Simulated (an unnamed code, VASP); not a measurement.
# NaNiO2 in two plane-wave programs

One calculation is typed for both programs; each brings its own data sets and cutoff. How far apart do they land?

Main program and level: unnamed code; plane waves, with VASP 6.6.1 beside it; relaxation of cell and atoms at PBEsol and relaxation of cell and atoms at r2SCAN with rVV10.

## 1. The structure

It takes space group R-3m (No. 166, trigonal). The conventional cell has a = 2.945 Å, b = 2.945 Å, c = 15.519 Å, α = 90.00°, β = 90.00°, γ = 120.00°. Na has 6 O at 2.33 Å nearest. Ni has 6 O at 1.97 Å nearest. Nearest to O lie 3 Ni at 1.97 Å and 3 Na at 2.33 Å. Farther neighbours and most contacts between anions are not listed.

Structure file:

```cif
data_structure
_symmetry_space_group_name_H-M 'P 1'
_symmetry_Int_Tables_number 1
_cell_length_a 5.4452
_cell_length_b 5.4452
_cell_length_c 5.4452
_cell_angle_alpha 31.381
_cell_angle_beta 31.381
_cell_angle_gamma 31.381
_cell_volume 38.86
loop_
_atom_site_label
_atom_site_type_symbol
_atom_site_fract_x
_atom_site_fract_y
_atom_site_fract_z
_atom_site_occupancy
Na1 Na 0.50000 0.50000 0.50000 1
Ni2 Ni 0.00000 0.00000 0.00000 1
O3 O 0.26897 0.26897 0.26897 1
O4 O 0.73103 0.73103 0.73103 1
```

## 2. VASP: relaxation of cell and atoms, PBEsol

The relaxed volume is the usual yardstick between codes: its relative difference is about their pressure difference at one cell divided by the bulk modulus.

Lines of VASP's logs that name or quote its potential files are left out.

File INCAR:

```
SYSTEM = NaNiO2
PREC = Accurate
ENCUT = 560
EDIFF = 1E-06
NELM = 100
ISMEAR = -1
SIGMA = 0.05
LREAL = .FALSE.
ALGO = Normal
GGA = PS
NBANDS = 23
ISPIN = 2
MAGMOM = 0.01 1.01 -0.01 -0.01
LASPH = .TRUE.
LMAXMIX = 4
LORBIT = 11
LWAVE = .FALSE.
LCHARG = .FALSE.
KPAR = 8
IBRION = 2
NSW = 60
ISIF = 3
EDIFFG = -0.01
```

File POSCAR:

```
NaNiO2
1.0
    1.4725919176      0.8502013400      5.1728483878
   -1.4725919176      0.8502013400      5.1728483878
    0.0000000000     -1.7004026800      5.1728483878
Na Ni O
1 1 2
Direct
    0.5000000000      0.5000000000      0.5000000000
    0.0000000000      0.0000000000      0.0000000000
    0.2689656700      0.2689656700      0.2689656700
    0.7310343300      0.7310343300      0.7310343300
```

File KPOINTS:

```
Automatic mesh
0
Gamma
10 10 10
0 0 0
```

The projector-augmented-wave data sets are Na_pv, Ni and O (PBE family, release 64).

On the command line:

```sh
$ mpirun -np 8 vasp_std
```

Numbers of over 12 decimals in the logs are rounded to 6 here.

What it wrote:

```text
[banner, memory and clock lines left out]
running    8 mpi-ranks, on    1 nodes
 distrk:  each k-point on    1 cores,    8 groups
 distr:  one band on    1 cores,    1 groups

 POSCAR found type information on POSCAR NaNiO
 POSCAR found :  3 types and       4 ions
|                                                                             |
|           W    W    AA    RRRRR   N    N  II  N    N   GGGG   !!!           |
|           W    W   A  A   R    R  NN   N  II  NN   N  G    G  !!!           |
|           W    W  A    A  R    R  N N  N  II  N N  N  G       !!!           |
|           W WW W  AAAAAA  RRRRR   N  N N  II  N  N N  G  GGG   !            |
|           WW  WW  A    A  R   R   N   NN  II  N   NN  G    G                |
|           W    W  A    A  R    R  N    N  II  N    N   GGGG   !!!           |
|                                                                             |
|     For optimal performance we recommend to set                             |
|       NCORE = 2 up to number-of-cores-per-socket                            |
|     NCORE specifies how many cores store one orbital (NPAR=cpu/NCORE).      |
|     This setting can greatly improve the performance of VASP for DFT.       |
|     The default, NCORE=1 might be grossly inefficient on modern             |
|     multi-core architectures or massively parallel machines. Do your        |
|     Unfortunately you need to use the default for GW and RPA                |
|     calculations (for HF NCORE is supported but not extensively tested      |
|     yet).                                                                   |
|                                                                             |

|                                                                             |
|               ----> ADVICE to this user running VASP <----                  |
|                                                                             |
|     You enforced a specific xc type in the INCAR file but a different       |
|     [... a line on the potential file left out ...]
|     I HOPE YOU KNOW WHAT YOU ARE DOING!                                     |
|                                                                             |

 LDA part: xc-table for (Slater+PW92), standard interpolation
 POSCAR, INCAR and KPOINTS ok, starting setup
 FFT: planning ... GRIDC
 FFT: planning ... GRID_SOFT
 FFT: planning ... GRID
 WAVECAR not read
 entering main loop
       N       E                     dE             d eps       ncg     rms          rms(c)
DAV:   1     0.274954262281E+03    0.27495E+03   -0.15112E+04 10878   0.175E+03
DAV:   2    -0.311723970626E+01   -0.27807E+03   -0.25540E+03 11331   0.421E+02
DAV:   3    -0.286228990437E+02   -0.25506E+02   -0.25029E+02 12730   0.129E+02
DAV:   4    -0.291273624069E+02   -0.50446E+00   -0.50373E+00 12149   0.193E+01
DAV:   5    -0.291389018669E+02   -0.11539E-01   -0.11539E-01 13802   0.280E+00    0.225E+01
DAV:   6    -0.301322191648E+02   -0.99332E+00   -0.14632E+02 14853   0.111E+02    0.344E+01
DAV:   7    -0.224576234432E+02    0.76746E+01   -0.28026E+01 12401   0.860E+01    0.611E+00
DAV:   8    -0.225618200756E+02   -0.10420E+00   -0.17121E+00 12248   0.106E+01    0.330E+00
DAV:   9    -0.225563490327E+02    0.54710E-02   -0.69175E-02 13980   0.241E+00    0.118E+00
DAV:  10    -0.225538280566E+02    0.25210E-02   -0.14503E-02 13526   0.210E+00    0.409E-01
DAV:  11    -0.225538853053E+02   -0.57249E-04   -0.15320E-03 15563   0.363E-01    0.110E-01
DAV:  12    -0.225539521119E+02   -0.66807E-04   -0.20015E-04 14366   0.191E-01    0.582E-02
DAV:  13    -0.225539490458E+02    0.30661E-05   -0.13944E-04 15426   0.184E-01    0.233E-02
DAV:  14    -0.225539475651E+02    0.14807E-05   -0.11626E-05 12657   0.323E-02    0.676E-03
DAV:  15    -0.225539474835E+02    0.81616E-07   -0.10272E-06  8592   0.185E-02
   1 F= -.22553947E+02 E0= -.22543694E+02  d E =-.225539E+02  mag=     1.0000
[...]
2 F= -.22558473E+02 E0= -.22548631E+02  d E =-.452516E-02  mag=     1.0000
[...]
3 F= -.22558588E+02 E0= -.22548687E+02  d E =-.464017E-02  mag=     1.0000
[...]
4 F= -.22559911E+02 E0= -.22550214E+02  d E =-.132287E-02  mag=     1.0000
 trial-energy change:   -0.001323  1 .order   -0.001305   -0.002186   -0.000425
 step:   1.1904(harm=  1.2065)  dis= 0.00670  next Energy=   -22.559958 (dE=-0.137E-02)
 bond charge predicted
       N       E                     dE             d eps       ncg     rms          rms(c)
DAV:   1    -0.225604436423E+02   -0.53301E-03   -0.24280E-02 11155   0.159E+00    0.176E-01
DAV:   2    -0.225601990816E+02    0.24456E-03   -0.31825E-03 13459   0.984E-01    0.150E-01
DAV:   3    -0.225600261519E+02    0.17293E-03   -0.13223E-03 14243   0.673E-01    0.719E-02
DAV:   4    -0.225599806209E+02    0.45531E-04   -0.17998E-04 14481   0.218E-01    0.202E-02
DAV:   5    -0.225599754235E+02    0.51974E-05   -0.21256E-05 15882   0.461E-02    0.103E-02
DAV:   6    -0.225599747721E+02    0.65136E-06   -0.16680E-06  7761   0.194E-02
   5 F= -.22559975E+02 E0= -.22550326E+02  d E =-.138712E-02  mag=     1.0000
 curvature:  -0.72 expect dE=-0.668E-05 dE for cont linesearch -0.569E-05
 trial: gam=-0.05992 g(F)=  0.148E-05 g(S)=  0.775E-05 ort = 0.146E-03 (trialstep = 0.102E+01)
 search vector abs. value=  0.147E-05
 reached required accuracy - stopping structural energy minimisation
```

Hardware: 8 MPI ranks of Intel Xeon 6975P-C (Granite Rapids), shared host.

OUTCAR, selected parts (step 2):

```text
ion  position               nearest neighbor table
   1  0.500  0.500  0.500-   3 2.33   4 2.33   3 2.33   3 2.33   4 2.33   4 2.33
   2  0.000  0.000  0.000-   4 1.97   3 1.97   4 1.97   4 1.97   3 1.97   3 1.97
   3  0.269  0.269  0.269-   2 1.97   2 1.97   2 1.97   1 2.33   1 2.33   1 2.33
   4  0.731  0.731  0.731-   2 1.97   2 1.97   2 1.97   1 2.33   1 2.33   1 2.33

  LATTYP: Found a trigonal (rhomboedric) cell.
 ALAT       =     5.4451565375
 COS(alpha) =     0.8537236611

 Subroutine GETGRP returns: Found 12 space group operations
 (whereof 12 operations were pure point group operations)

The static configuration has the point symmetry D_3d.

 Found    116 irreducible k-points:

   k-points           NKPTS =    116   k-points in BZ     NKDIM =    116   number of bands    NBANDS=     23

   dimension x,y,z NGX =    42 NGY =   42 NGZ =   42
   dimension x,y,z NGXF=    84 NGYF=   84 NGZF=   84

   ENCUT  =  560.0 eV  41.16 Ry    6.42 a.u.  10.51 10.51 10.51*2*pi/ulx,y,z

   NELECT =      29.0000    total number of electrons

 k-points in reciprocal lattice and weights: Automatic mesh
   0.00000000  0.00000000  0.00000000       0.001
   0.10000000  0.00000000  0.00000000       0.006
   0.20000000  0.00000000  0.00000000       0.006
   0.30000000  0.00000000 -0.00000000       0.006
   0.40000000  0.00000000  0.00000000       0.006
   0.50000000  0.00000000 -0.00000000       0.003
   0.10000000  0.10000000  0.00000000       0.006
   0.20000000  0.10000000 -0.00000000       0.012
   0.30000000  0.10000000  0.00000000       0.012
[...]
-0.40000000  0.50000000  0.40000000       0.006
   0.50000000  0.50000000  0.50000000       0.001

 average (electrostatic) potential at core
       1 -43.2689       2 -86.7820       3 -70.2609       4 -70.2609

 E-fermi :   5.1839

 spin component 1
 k-point     1 :       0.0000    0.0000    0.0000
  band No.  band energies     occupation
    ...
     10       2.6854      1.00000
     11       2.8252      1.00000
     12       2.9425      1.00000
     13       2.9425      1.00000
     14       3.7051      1.00000
     15       5.7741      0.00001
     16       5.7741      0.00001
     17       8.5405      0.00000
     18      12.5385      0.00000
     19      14.6644      0.00000
    ...

 k-point     2 :       0.1000    0.0000    0.0000
  band No.  band energies     occupation
    ...
     10       2.2713      1.00000
     11       2.8498      1.00000
     12       3.1134      1.00000
     13       3.2927      1.00000
     14       3.7848      1.00000
     15       5.4773      0.00282
     16       5.7065      0.00003
     17       9.0085      0.00000
     18      12.9325      0.00000
     19      14.8269      0.00000
    ...

 k-point     3 :       0.2000    0.0000    0.0000
  band No.  band energies     occupation
    ...
     11       2.8156      1.00000
     12       3.2131      1.00000
     13       3.5304      1.00000
     14       3.8306      1.00000
     15       4.8985      0.99669
     16       5.5916      0.00029
     17      10.0950      0.00000
     18      13.7054      0.00000
     19      15.2805      0.00000
     20      18.4312      0.00000
    ...

 k-point     4 :       0.3000    0.0000   -0.0000
  band No.  band energies     occupation
    ...
     11       2.4763      1.00000
     12       3.0790      1.00000
     13       3.4553      1.00000
     14       3.7343      1.00000
     15       4.7402      0.99986
     16       5.5772      0.00038
     17      11.3610      0.00000
     18      14.1167      0.00000
     19      15.8295      0.00000
     20      16.9350      0.00000
    ...

 k-point     5 :       0.4000    0.0000    0.0000
  band No.  band energies     occupation
    ...
     11       1.8860      1.00000
     12       2.9376      1.00000
     13       3.2015      1.00000
     14       3.5432      1.00000
     15       4.9418      0.99218
     16       5.6419      0.00011
     17      12.5922      0.00000
     18      14.0256      0.00000
     19      15.6945      0.00000
     20      16.0853      0.00000
    ...

 k-point     6 :       0.5000    0.0000   -0.0000
  band No.  band energies     occupation
    ...
     11       1.7076      1.00000
     12       2.8267      1.00000
     13       3.0603      1.00000
     14       3.4533      1.00000
     15       5.0581      0.92519
     16       5.6774      0.00005
     17      13.4262      0.00000
     18      13.7907      0.00000
     19      15.0089      0.00000
     20      16.0979      0.00000
    ...

  Total        0.0167824      0.0167824      0.0088948      0.0000000      0.0000000      0.0000000
  in kB        0.6914443      0.6914443      0.3664689      0.0000000      0.0000000      0.0000000
  external PRESSURE =       0.5831192 kB  Pullay stress =       0.0000000 kB

  energy-cutoff  :      560.00
  volume of cell :       38.89
      direct lattice vectors                 reciprocal lattice vectors
     1.475147685  0.851676913  5.158775870     0.338949113  0.195692362  0.064614812
    -1.475147685  0.851676913  5.158775870    -0.338949113  0.195692362  0.064614812
     0.000000000 -1.703353826  5.158775870     0.000000000 -0.391384724  0.064614812

 POSITION                                       TOTAL-FORCE (eV/Angst)
 -----------------------------------------------------------------------------------
      0.00000      0.00000      7.73816         0.000000     -0.000000      0.000000
      0.00000      0.00000      0.00000        -0.000000     -0.000000     -0.000000
      0.00000      0.00000      4.18171        -0.000000      0.000000      0.003911
      0.00000      0.00000     11.29461        -0.000000     -0.000000     -0.003911
 -----------------------------------------------------------------------------------
    total drift:                               -0.000000      0.000000     -0.000000

  FREE ENERGIE OF THE ION-ELECTRON SYSTEM (eV)
  ---------------------------------------------------
  free  energy   TOTEN  =       -22.5599747721 eV

  energy  without entropy=      -22.5406772435  energy(sigma->0) =      -22.55032601

 reached required accuracy - stopping structural energy minimisation

 total charge
# of ion       s       p       d       tot
------------------------------------------
    1        0.072   6.011   0.000   6.083
    2        0.432   0.618   8.213   9.263
    3        1.560   3.392   0.000   4.952
    4        1.560   3.392   0.000   4.952
--------------------------------------------------
tot          3.625  13.412   8.213  25.250

 magnetization (x)
# of ion       s       p       d       tot
------------------------------------------
    1        0.005   0.004   0.000   0.009
    2       -0.003  -0.001   0.728   0.725
    3        0.013   0.087   0.000   0.100
    4        0.013   0.087   0.000   0.100
--------------------------------------------------
tot          0.029   0.178   0.728   0.936

[... 6 further parts left out ...]
```

CONTCAR:

```
NaNiO2
   1.00000000000000
     1.4751476848915557    0.8516769129335960    5.1587758697274619
    -1.4751476848915557    0.8516769129335960    5.1587758697274619
     0.0000000000000000   -1.7033538258671921    5.1587758697274619
  Na              Ni              O
     1     1     2
Direct
     0.5000000000000000    0.5000000000000000    0.5000000000000000
     0.0000000000000000    0.0000000000000000    0.0000000000000000
     0.2702006784519187    0.2702006784519187    0.2702006784519187
     0.7297993215480812    0.7297993215480812    0.7297993215480812
```

The cell holds one magnetic atom, so no antiferromagnetic order fits into it. Oxides and halides of Ni are often magnetic insulators, and a metal at this level, without U or exact exchange, may be an artefact.

(Continued in part 2 of 2.)

[Lines on the potential files, build, host, timing and source positions are cut from VASP's logs without a mark.]

[Logs are printed without paths, hosts, clocks, repeated set-up lines and the standing remarks that a program may print on its own settings, such as how far it seeks lower states.]

[Hosts, paths, dates, database ids (printed as entryN), source tags and the programs' standing remarks are cut or masked in the printed files.]
